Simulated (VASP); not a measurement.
# Eu (Im-3m) in VASP: single point with PBE

Aim: the single point of Eu with PBE.

All numbers are computed with VASP 6.6.1; they aren't measurements. Logs are shortened: lines on timing, memory, paths and dates and some standing lists are left out, and cuts for length are marked.

### 1 The cell of the first run

Symmetry: Im-3m, No. 229, cubic system. The conventional cell has a = 4.512 Å, b = 4.512 Å, c = 4.512 Å, α = 90.00°, β = 90.00°, γ = 90.00°. Within 5.1 Å of Eu (site symmetry m-3m) lie 14 Eu at 3.91 to 4.51 Å.

### 2 Single point, PBE, collinear spin, ferromagnetic start

Input file INCAR:

```
SYSTEM = Eu
  PREC = Accurate
  ENCUT = 520
  EDIFF = 1E-6
  ISMEAR = -1
  SIGMA = 0.05
  LREAL = .False.
  LASPH = .True.
  NELM = 150
  ALGO = Normal
  ISIF = 2
  LWAVE = .False.
  LCHARG = .False.
  ISPIN = 2
  MAGMOM = 7
  LORBIT = 11
  LMAXMIX = 6
  GGA = PE
  NBANDS = 18
```

Input file KPOINTS:

```
Automatic mesh
0
Gamma
  9 9 9
  0 0 0
```

Input file POSCAR:

```
Eu
1.0
   -2.2559868084      2.2559868084      2.2559868084
    2.2559868084     -2.2559868084      2.2559868084
    2.2559868084      2.2559868084     -2.2559868084
Eu
1
Direct
    0.0000000000      0.0000000000      0.0000000000
```

Potentials or basis: VASP PAW PBE potentials, release 64 (Eu).

Launch:

```console
> cat potpaw_PBE.64/Eu/POTCAR > POTCAR
> mpirun -np 1 vasp_std > vasp.out
```

OUTCAR:

```text
SYSTEM = Eu
   PREC = Accurate
   ENCUT = 520
   EDIFF = 1E-6
   ISMEAR = -1
   LREAL = .False.
   LASPH = .True.
   NELM = 150
   ISIF = 2
   ISPIN = 2
   LORBIT = 11
   GGA = PE

 ion  position               nearest neighbor table
   1  0.000  0.000  0.000-

  LATTYP: Found a body centered cubic cell.
 ALAT       =     4.5119736168

  Lattice vectors:

 A1 = (  -2.2559868084,   2.2559868084,   2.2559868084)
 A2 = (   2.2559868084,  -2.2559868084,   2.2559868084)
 A3 = (   2.2559868084,   2.2559868084,  -2.2559868084)

Analysis of symmetry for initial positions (statically):
=====================================================================
 Subroutine PRICEL returns:
 Original cell was already a primitive cell.

 Routine SETGRP: Setting up the symmetry group for a
 body centered cubic supercell.

 Subroutine GETGRP returns: Found 48 space group operations
 (whereof 48 operations were pure point group operations)
 out of a pool of 48 trial point group operations.

The static configuration has the point symmetry O_h .

Analysis of symmetry for dynamics (positions and initial velocities):
=====================================================================
 Subroutine PRICEL returns:
 Original cell was already a primitive cell.

 Routine SETGRP: Setting up the symmetry group for a
 body centered cubic supercell.

 Subroutine GETGRP returns: Found 48 space group operations
 (whereof 48 operations were pure point group operations)
 out of a pool of 48 trial point group operations.

The dynamic configuration has the point symmetry O_h .

Analysis of structural, dynamic, and magnetic symmetry:
=====================================================================
 Subroutine PRICEL returns:
 Original cell was already a primitive cell.

 Routine SETGRP: Setting up the symmetry group for a
 body centered cubic supercell.

 Subroutine GETGRP returns: Found 48 space group operations
 (whereof 48 operations were pure point group operations)
 out of a pool of 48 trial point group operations.

The overall configuration has the point symmetry O_h .

 Subroutine INISYM returns: Found 48 space group operations
 (whereof 48 operations are pure point group operations),
 and found     1 'primitive' translations

----------------------------------------------------------------------------------------

                                     Primitive cell

  volume of cell :      45.9272

  direct lattice vectors                    reciprocal lattice vectors
    -2.255986808  2.255986808  2.255986808     0.000000000  0.221632502  0.221632502
     2.255986808 -2.255986808  2.255986808     0.221632502  0.000000000  0.221632502
     2.255986808  2.255986808 -2.255986808     0.221632502  0.221632502  0.000000000

  length of vectors
     3.907483773  3.907483773  3.907483773     0.313435690  0.313435690  0.313435690

  position of ions in fractional coordinates (direct lattice)
     0.000000000  0.000000000  0.000000000

  ion indices of the primitive-cell ions
   primitive index   ion index
                 1           1

----------------------------------------------------------------------------------------

 KPOINTS: Automatic mesh

Automatic generation of k-mesh.
 Grid dimensions read from file:
 generate k-points for:    9    9    9

 Generating k-lattice:

  Cartesian coordinates                     Fractional coordinates (reciprocal lattice)
     0.000000000  0.024625834  0.024625834     0.111111111  0.000000000  0.000000000
     0.024625834  0.000000000  0.024625834     0.000000000  0.111111111  0.000000000
     0.024625834  0.024625834  0.000000000     0.000000000  0.000000000  0.111111111

  Length of vectors
     0.034826188  0.034826188  0.034826188

  Shift w.r.t. Gamma in fractional coordinates (k-lattice)
     0.000000000  0.000000000  0.000000000

 Subroutine IBZKPT returns following result:
 ===========================================

 Found     35 irreducible k-points:

 Following reciprocal coordinates:
            Coordinates               Weight
  0.000000  0.000000  0.000000      1.000000
  0.111111  0.000000  0.000000     12.000000
  0.222222  0.000000  0.000000     12.000000
  0.333333  0.000000  0.000000     12.000000
  0.444444  0.000000  0.000000     12.000000
  0.111111  0.111111  0.000000     24.000000
[... 16 lines left out ...]
 -0.333333  0.444444  0.111111     48.000000
 -0.444444 -0.444444  0.111111     24.000000
 [... further k-points ...]
   k-points           NKPTS =     35   k-points in BZ     NKDIM =     35   number of bands    NBANDS=     18
   number of dos      NEDOS =    301   number of ions     NIONS =      1
   total plane-waves  NPLWV =  27000
   dimension x,y,z NGX =    30 NGY =   30 NGZ =   30
   dimension x,y,z NGXF=    60 NGYF=   60 NGZF=   60
   ions per type =               1
   NGX,Y,Z   is equivalent  to a cutoff of  12.76, 12.76, 12.76 a.u.
   NGXF,Y,Z  is equivalent  to a cutoff of  25.53, 25.53, 25.53 a.u.
 SYSTEM =  Eu
   PREC   = accura    normal or accurate (medium, high low for compatibility)
   ISTART =      0    job   : 0-new  1-cont  2-samecut
   ICHARG =      2    charge: 1-file 2-atom 10-const
   ISPIN  =      2    spin polarized calculation?
   LNONCOLLINEAR =      F non collinear calculations
   LSORBIT =      F    spin-orbit coupling
   LASPH  =      T    aspherical Exc in radial PAW
   ENCUT  =  520.0 eV  38.22 Ry    6.18 a.u.   7.27  7.27  7.27*2*pi/ulx,y,z
   NELM   =    150;   NELMIN=  2; NELMDL= -5     # of ELM steps
   EDIFF  = 0.1E-05   stopping-criterion for ELM
   LREAL  =      F    real-space projection
   EDIFFG = 0.1E-04   stopping-criterion for IOM
   NSW    =      0    number of steps for IOM
   IBRION =     -1    ionic relax: 0-MD 1-quasi-New 2-CG
   NFREE  =      0    steps in history (QN), initial steepest desc. (CG)
   ISIF   =      2    stress and relaxation
   ISYM   =      2    0-nonsym 1-usesym 2-fastsym
   POTIM  = 0.5000    time-step for ionic-motion
   TEBEG  =    0.0;   TEEND  =   0.0 temperature during run
   PSTRESS=    0.0 pullay stress
   NELECT =      17.0000    total number of electrons
   NUPDOWN=      -1.0000    fix difference up-down
   EMIN   =  10.00;   EMAX   =-10.00  energy-range for DOS
   EFERMI =   0.00;   METHOD = LEGACY
   ISMEAR =    -1;   SIGMA  =   0.05  broadening in eV -4-tet -1-fermi 0-gaus
   EFERMI_NEDOS =   21; number of points for ismear=-14 and -15
   IALGO  =     38    algorithm
   IMIX   =      4    mixing-type and parameters
     AMIX     =   0.40;   BMIX     =  1.00
     AMIX_MAG =   1.60;   BMIX_MAG =  1.00
  volume/ion in A,a.u.               =      45.93       309.93
  Fermi-wavevector in a.u.,A,eV,Ry     =   1.175442  2.221264 18.798683  1.381664
  Thomas-Fermi vector in A             =   2.311823
   LORBIT       =     11    0 simple, 1 ext, 2 COOP (PROOUT), +10 PAW based schemes
   GGA     = PE    functional components
   LHFCALC =     F    Hartree Fock is set to
   AEXX    =    0.0000 exact exchange contribution
   IVDW    =     0    specifies the selected vdW correction
   LEPSILON=     F    determine dielectric tensor
   LRPA    =     F    only Hartree local field effects (RPA)
 spin polarized calculation
  energy-cutoff  :      520.00
  volume of cell :       45.93
 maximum number of plane-waves:      1253
 NGX is ok and might be reduce to    30
   NGX = 15   NGY = 15   NGZ = 15

 number of electron      16.9999996 magnetization       7.2784551

 Free energy of the ion-electron system (eV)
  ---------------------------------------------------
  ext. energy  EPLUGINS =         0.00000000
  ---------------------------------------------------
  free energy    TOTEN  =       -11.42832125 eV

  energy without entropy =      -11.41656001  energy(sigma->0) =      -11.42244063

 E-fermi :   1.7920     XC(G=0):  -8.4838

 val. band max:        1.7879683070   @ k =  -0.3333  -0.4444   0.1111
 cond. band min:       1.8157460305   @ k =  -0.4444   0.4444   0.3333
 fundamental gap:      0.0277777235
 Fermi energy:         1.7920401639

 spin component 1

 k-point     1 :       0.0000    0.0000    0.0000
  band No.  band energies     occupation
      1     -39.9229      1.00000
      2     -18.5366      1.00000
      3     -18.5366      1.00000
      4     -18.5366      1.00000
      5      -2.4409      1.00000
      6       1.2793      0.99996
[... 10 lines left out ...]
     17       5.1154      0.00000
     18      10.8691      0.00000

 k-point     2 :       0.1111    0.0000    0.0000
  band No.  band energies     occupation
      1     -39.9202      1.00000
      2     -18.5770      1.00000
      3     -18.5497      1.00000
      4     -18.5367      1.00000
      5      -2.1830      1.00000
      6       1.2780      0.99997
[... 10 lines left out ...]
     17       5.1299      0.00000
     18      11.1932      0.00000

 k-point     3 :       0.2222    0.0000    0.0000
  band No.  band energies     occupation
      1     -39.9133      1.00000
      2     -18.6772      1.00000
      3     -18.5825      1.00000
      4     -18.5369      1.00000
      5      -1.4747      1.00000
      6       1.2766      0.99997
[... 10 lines left out ...]
     17       5.2114      0.00000
     18      10.9214      0.00000

 k-point     4 :       0.3333    0.0000    0.0000
  band No.  band energies     occupation
      1     -39.9054      1.00000
      2     -18.7878      1.00000
      3     -18.6195      1.00000
      4     -18.5371      1.00000
      5      -0.5508      1.00000
      6       1.2823      0.99996
[... 375 lines left out ...]
      4     -18.5658      1.00000
      5       0.3209      1.00000
      6       1.2616      0.99998
[... 10 lines left out ...]
     17       6.8664      0.00000
     18       8.3695      0.00000

 k-point    23 :      -0.3333    0.4444    0.1111
  band No.  band energies     occupation
      1     -39.8976      1.00000
      2     -18.8091      1.00000
      3     -18.6786      1.00000
      4     -18.5899      1.00000
      5       0.3969      1.00000
      6       1.2336      0.99999
[... 10 lines left out ...]
     17       6.5603      0.00000
     18       8.6043      0.00000

 k-point    24 :      -0.4444   -0.4444    0.1111
  band No.  band energies     occupation
      1     -39.8952      1.00000
      2     -18.8346      1.00000
      3     -18.6961      1.00000
      4     -18.5896      1.00000
      5       0.7576      1.00000
      6       1.2608      0.99998
[... 10 lines left out ...]
     17       7.3901      0.00000
     18       7.7431      0.00000

 [... further k-points ...]

 spin component 2

 k-point     1 :       0.0000    0.0000    0.0000
  band No.  band energies     occupation
      1     -36.7892      1.00000
      2     -16.2124      1.00000
      3     -16.2124      1.00000
      4     -16.2124      1.00000
      5      -1.7475      1.00000
      6       4.4914      0.00000
[... 10 lines left out ...]
     17       6.3695      0.00000
     18      11.8527      0.00000

 k-point     2 :       0.1111    0.0000    0.0000
  band No.  band energies     occupation
      1     -36.7856      1.00000
      2     -16.2648      1.00000
      3     -16.2288      1.00000
      4     -16.2126      1.00000
      5      -1.4786      1.00000
      6       4.2452      0.00000
[... 10 lines left out ...]
     17       6.4228      0.00000
     18      12.0755      0.00000

 k-point     3 :       0.2222    0.0000    0.0000
  band No.  band energies     occupation
      1     -36.7764      1.00000
      2     -16.3938      1.00000
      3     -16.2701      1.00000
      4     -16.2131      1.00000
      5      -0.7465      1.00000
      6       3.6696      0.00000
[... 10 lines left out ...]
     17       6.6230      0.00000
     18      11.9640      0.00000

 k-point     4 :       0.3333    0.0000    0.0000
  band No.  band energies     occupation
      1     -36.7660      1.00000
      2     -16.5349      1.00000
      3     -16.3165      1.00000
      4     -16.2137      1.00000
      5       0.1912      1.00000
      6       3.1342      0.00000
[... 375 lines left out ...]
      4     -16.2504      1.00000
      5       1.0758      1.00000
      6       2.8523      0.00000
[... 10 lines left out ...]
     17       8.1707      0.00000
     18       9.6225      0.00000

 k-point    23 :      -0.3333    0.4444    0.1111
  band No.  band energies     occupation
      1     -36.7557      1.00000
      2     -16.5609      1.00000
      3     -16.3922      1.00000
      4     -16.2802      1.00000
      5       1.1781      1.00000
      6       2.6789      0.00000
[... 10 lines left out ...]
     17       7.8606      0.00000
     18       9.8161      0.00000

 k-point    24 :      -0.4444   -0.4444    0.1111
  band No.  band energies     occupation
      1     -36.7525      1.00000
      2     -16.5929      1.00000
      3     -16.4144      1.00000
      4     -16.2799      1.00000
      5       1.5674      0.98894
      6       2.6216      0.00000
[... 10 lines left out ...]
     17       8.6712      0.00000
     18       8.9843      0.00000

 [... further k-points ...]
[... 5 lines left out ...]
  --------------------------------------------------------------------------------------
  -------------------------------------------------------------------------------------
  Total       -0.3249171     -0.3249171     -0.3249171      0.0000000      0.0000000      0.0000000
  in kB      -11.3347913    -11.3347913    -11.3347913      0.0000000      0.0000000      0.0000000
  external PRESSURE =     -11.3347913 kB  Pullay stress =       0.0000000 kB

 VOLUME and BASIS-vectors are now :
 -----------------------------------------------------------------------------
  energy-cutoff  :      520.00
  volume of cell :       45.93
      direct lattice vectors                 reciprocal lattice vectors
    -2.255986808  2.255986808  2.255986808     0.000000000  0.221632502  0.221632502
     2.255986808 -2.255986808  2.255986808     0.221632502  0.000000000  0.221632502
     2.255986808  2.255986808 -2.255986808     0.221632502  0.221632502  0.000000000

 POSITION                                       TOTAL-FORCE (eV/Angst)
 -----------------------------------------------------------------------------------
      0.00000      0.00000      0.00000        -0.000000     -0.000000     -0.000000
 -----------------------------------------------------------------------------------
    total drift:                                0.000000     -0.000000      0.000000

  FREE ENERGIE OF THE ION-ELECTRON SYSTEM (eV)
  ---------------------------------------------------
  free  energy   TOTEN  =       -11.4283212498 eV

  energy  without entropy=      -11.4165600130  energy(sigma->0) =      -11.42244063

 total charge

# of ion       s       p       d       f       tot
--------------------------------------------------
    1        2.082   5.716   0.255   6.669  14.721

 magnetization (x)

# of ion       s       p       d       f       tot
--------------------------------------------------
    1       -0.005  -0.098   0.116   6.667   6.680
```

Run time: 48 s. Hardware: 1 thread of AMD EPYC 9R45 (Zen 5), shared host; peak memory 0.19 GiB.

Results:

```
Free energy                                           : -11.4283 eV
Pressure                                              : -1.1 GPa
Net moment                                            : 7.28 μB per cell
Site moments                                          : Eu +6.68 μB
Valence electrons inside the program's atomic spheres : Eu 14.72
```

Caveat: spin-orbit coupling is left out, which moves the levels of the heavy elements. The state reached can hang on the start; a lower one may exist.
